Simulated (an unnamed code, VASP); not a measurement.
# Cross-check of AlRu between VASP and the unnamed code

One calculation is typed for both programs; each brings its own data sets. How far apart do they land? The cell is taken from a series of runs on this material, whose earlier steps may have relaxed, scaled, displaced or heated it; both programs get it as it stands.

Program: the unnamed code. Level of theory: plane waves, with VASP 6.6.1 beside it; LDA. Results are calculated unless marked as measured.

## 1. Starting point

It takes space group Cmmm (No. 65, orthorhombic). The conventional cell has a = 4.010 Å, b = 4.200 Å, c = 3.010 Å, α = 90.00°, β = 90.00°, γ = 90.00°. Nearest to Al lie 8 Ru at 2.51 to 2.58 Å. Nearest to Ru lie 8 Al at 2.51 to 2.58 Å. Farther neighbours are not listed.

## 2. The unnamed code: zone-centre phonons, LDA

The unnamed code runs on its PAW soft_1 files.

Second derivatives magnify differences that forces hide, and they need a tight electronic threshold.

input.yaml reads:

```yaml
crystal:
  lattice:
    - [2.902775396, -0.0672825681, 0.0]
    - [-0.0672825681, 2.902775396, 0.0]
    - [0.0, 0.0, 3.0099681487]
  atoms:
    - { symbol: Al, position: [0.0, 0.0, 0.0] }
    - { symbol: Ru, position: [0.5, 0.5, 0.5] }
kpoints:
  mp_grid: { grid: [16, 16, 16] }
hamiltonian:
  xc: lda
  pseudopotentials: { kind: paw, paw: { folder: soft_1 }, xc_functional: pbe }
scf:
  occupations: { method: methfessel_paxton, width: 0.2 }
output:
  eigenvalues: true
phonons:
  method: dfpt
```

On the command line:

```
dft run input.yaml --threads 4 --pin off --max-ram 10240MiB --backend cpu --events-out ev --progress --plain --runs-dir out
```

Numbers of over 12 decimals in the logs are rounded to 6 here.

The log of the run:

```text
zone centre: on kpoints.mp_grid the ground state, and the responses unless they are solved on pairs of k-points, stand on 1170 of the mesh's 4096 k-points, reduced under 4 symmetry operations, with k and −k counted as one. Each operation leaves every solved displacement unchanged or reverses it
Engine: dft, aarch64-unknown-linux-gnu
Pseudopotentials: kind: paw
Pseudopotential: Al, paw, valence charge 3, recommended cutoff 420 eV (normal), soft_1/Al.paw
Pseudopotential: Ru, paw, valence charge 16, recommended cutoff 420 eV (normal), soft_1/Ru.paw
Functional definition: SPW92
  exchange = slater_x
  correlation = pw_c
Crystal: 2 atoms, lattice volume = 25.349 Å³
Basis set: ecut = 420 eV, 479 PW (Γ), exchange–correlation on 40×40×48 points (8 copies of the dense FFT grid, shifted against one another)
Bands: 14, of which v1, the nominal top of the filled ones, is band 10 counted from 1 (9 counted from 0)
Symmetry: 8 space group operations
k-points: 1170 of 4096 (irreducible under 4 space group operations)
Non-local potential: Al, projectors of the file, l = 0: 2, l = 1: 2, l = 2: 1
Non-local potential: Ru, projectors of the file, l = 0: 3, l = 1: 2, l = 2: 2, l = 3: 1
PAW form: soft (Blöchl's): semilocal exchange-correlation on the pseudo side does not see the compensation charge
PAW frozen core: Al, regenerated for the run's functional, and the local potential with it (the file was generated under x = pbe(κ = 0.804, μ = 0.219515), c = pbe(β = 0.066725))
PAW frozen core: Ru, regenerated for the run's functional, and the local potential with it (the file was generated under x = pbe(κ = 0.804, μ = 0.219515), c = pbe(β = 0.066725))
PAW one-centre angular grid: Al, 110 points (default); XC on 64 Gauss nodes
PAW one-centre angular grid: Ru, 590 points (default); XC on 64 Gauss nodes
Initial density: superposition of atomic densities (chi_scale 0.1, normalization cell, long waves kept (reshape's long-wave potential 0.00 eV rms))
Initial wavefunctions: pseudopotential atomic-orbital guess
Functional: x = slater, c = lda
SCF iter   1: F=—  HF=-6273.506454 eV  |F-HF|=—  |Δ(HF+E_count)|=         —  Δρ=1.18e-1  dr2=4.08e0  ethr=3.10e-3  ⟨swp⟩=4.8  Hψ=79933  notcnv=0
preconditioner: auto → none  [metal: Δε(μ)=0.004 eV  Ē_g=9.183 eV  σ=0.200 eV  W_gap=0.02  n_scr=6 (ndim 8)  ℏωp=24.5 eV  f_vac=0.000  D(μ)=1.37/eV (n_scr^D=16)  sad-step TF]
SCF iter   2: F=—  HF=-6272.815683 eV  |F-HF|=—  |Δ(HF+E_count)|=   6.91e-1  S|Δr|=    0.00e0  Δρ=6.94e-2  dr2=1.48e0  ethr=3.10e-3  ⟨swp⟩=2.9  Hψ=37193  notcnv=0  defer=87
SCF iter   3: F=—  HF=-6272.456125 eV  |F-HF|=—  |Δ(HF+E_count)|=   3.60e-1  S|Δr|=    0.00e0  Δρ=4.28e-3  dr2=5.11e-3  ethr=3.10e-3  ⟨swp⟩=2.0  Hψ=26902  notcnv=0  defer=87
SCF iter   4: F=—  HF=-6272.455608 eV  |F-HF|=—  |Δ(HF+E_count)|=   5.17e-4  S|Δr|=    0.00e0  Δρ=6.10e-4  dr2=4.89e-5  ethr=2.69e-5  ⟨swp⟩=1.1  Hψ=25558  notcnv=0  defer=87
SCF iter   5: F=—  HF=-6272.455612 eV  |F-HF|=—  |Δ(HF+E_count)|=   4.39e-6  S|Δr|=    0.00e0  Δρ=2.50e-4  dr2=1.29e-5  ethr=2.57e-7  ⟨swp⟩=2.4  Hψ=27438  notcnv=0  defer=87
SCF iter   6: F=—  HF=-6272.455607 eV  |F-HF|=—  |Δ(HF+E_count)|=   4.97e-6  S|Δr|=    0.00e0  Δρ=3.45e-5  dr2=6.24e-8  ethr=6.81e-8  ⟨swp⟩=2.7  Hψ=27059  notcnv=0  defer=87
SCF iter   7: F=—  HF=-6272.455608 eV  |F-HF|=—  |Δ(HF+E_count)|=   1.14e-6  S|Δr|=    0.00e0  Δρ=3.34e-6  dr2=8.47e-10  ethr=3.28e-10  ⟨swp⟩=2.4  Hψ=26932  notcnv=0  defer=87
SCF iter   8: F=—  HF=-6272.455608 eV  |F-HF|=—  |Δ(HF+E_count)|=  3.98e-10  S|Δr|=    0.00e0  Δρ=3.35e-7  dr2=2.51e-11  ethr=4.46e-12  ⟨swp⟩=2.1  Hψ=26234  notcnv=0  defer=87
SCF iter   9: F=-6272.455608 eV  HF=-6272.455608 eV  |F-HF|=0.00e0  |Δ(HF+E_count)|=  5.46e-12  S|Δr|=    0.00e0  Δρ=5.90e-8  dr2=3.06e-13  ethr=1.00e-12  ⟨swp⟩=5.5  Hψ=63132  notcnv=0
SCF 1 converged in 9 iterations: F = -6272.455608 eV  dr2 = 3.06e-13
  greatest PAW one-centre occupation: 1.000 electrons in one spin orbital (limit 2), on the Ru atom at site 1 (counted from 0), in its partial waves of l = 0
DFPT response loops at Γ: preconditioner auto → Kerker (q_TF=auto, 2.600 Å⁻¹) (partly filled bands, converged f_vac=0.000); β = 1.00, the filter's whole step (`scf.mixing.beta` (0.50) is not read by the response loops under this deck's `scf.mixing.preconditioner`; to damp them name `kerker` or `kerker_dos`, under which they read `scf.mixing.beta`, and type it under 1.00, their step now; both keys bind the ground state too); Broyden in place of MSR1
SCF converged after 9 iterations
Stability not checked: this state was not tested for a lower state beside it, because cold or Methfessel-Paxton smearing, or corrected tetrahedra, fill the levels in a way that the test cannot read (fill_not_monotonic; see scf.lower_state_search)
Free energy (F): -6272.455608 eV
Harris-Foulkes:  -6272.455608 eV  (|F-HF|=0.00e0)
Internal energy: -6272.454501 eV  (E = F + TS)
E sigma→0 (E₀):  -6272.455332 eV
Entropy (-TS):   -0.001107 eV (-0.554 meV/atom)
Fermi energy:    16.825140 eV
Step filling:    the computed levels leave a gap of 0.0008 eV = 0.0 smearing widths at the electron count; against every level under it full and every level over it empty, smearing changes F+E_penalty+E_count by -0.207 meV and its σ→0 estimate by +0.070 meV
--- Per-component energies (eV) ---
  E_band       = -107.908529
  E_kinetic    = 491.342324
  E_local      = -1766.290848  (includes V_loc(G=0)·N_el)
  E_nonlocal   = 432.153053
  E_hartree    = 639.432548
  E_xc         = -209.499823
  E_vxc        = -247.932840  (∫ρ·V_xc dr)
  E_paw        = -3829.263623  (= ΣΔE_a)
  E_vpaw       = -296.045897  (= ΣTr[D̂ρ^β])
  E_aug_tail   = 0.000596  (compensation charges beyond the density's cutoff)
  E_ewald      = -2030.956129
  E_core_change = 0.627401  (= ΣΔE_core)
  E_smearing   = -0.001107  (= −TS)
  E_closure    = -0.000000  (closes the sum)
  Σ components = -6272.455608   (vs F -6272.455608, Δ=0.00e0)
--- Band table (eV; the first three rows and the last of 1170) ---
  k-point 0: bands = [... 6 lower, 12.9312, 16.8085, 17.0550, 17.1462, 22.3551, 23.4708, 23.5253, 28.0317]
  k-point 1: bands = [... 6 lower, 12.9562, 16.7185, 16.9711, 17.1548, 22.0356, 23.6269, 23.6642, 27.8365]
  k-point 2: bands = [... 6 lower, 13.0287, 16.4790, 16.7468, 17.1792, 21.2840, 24.0537, 24.0635, 27.3232]
  k-point 1169: bands = [... 6 lower, 11.9959, 18.4049, 18.6973, 19.5302, 20.7519, 21.0109, 21.5594, 25.4217]
--- Phonons (Γ-DFPT): 4 representative perturbations + reference, on 1170 of 4096 k-points (Σ response iterations 12) ---
  k mesh reduced under 4 symmetry operations, with k and −k counted as one. Each operation leaves every solved displacement unchanged or reverses it
  ASR residual: 2.471e-5 → 0.000e0 eV/Å²; symmetrization residual: 2.722e-6 eV/Å²
  ASR residual per site (eV/Å²): 1.92e-5 2.47e-5
  Γ frequencies (cm⁻¹): 0.00 0.00 0.00 298.57 343.56 363.58
  non-analytic LO–TO correction: not included (Born effective charges unavailable; polar crystals: no LO–TO splitting at Γ)
```

It took 38 s on 4 threads of Arm Neoverse V1, shared host; peak memory 1.3 GiB.

(Continued in part 2 of 2.)

[Lines on the potential files, build, host, timing and source positions are cut from VASP's logs without a mark.]

[Logs are printed without paths, hosts, clocks, repeated set-up lines and the standing remarks that a program may print on its own settings, such as how far it seeks lower states.]

[Hosts, paths, dates, database ids (printed as entryN), source tags and the programs' standing remarks are cut or masked in the printed files.]

[VASP runs that did not converge can be left out without a line of their own.]
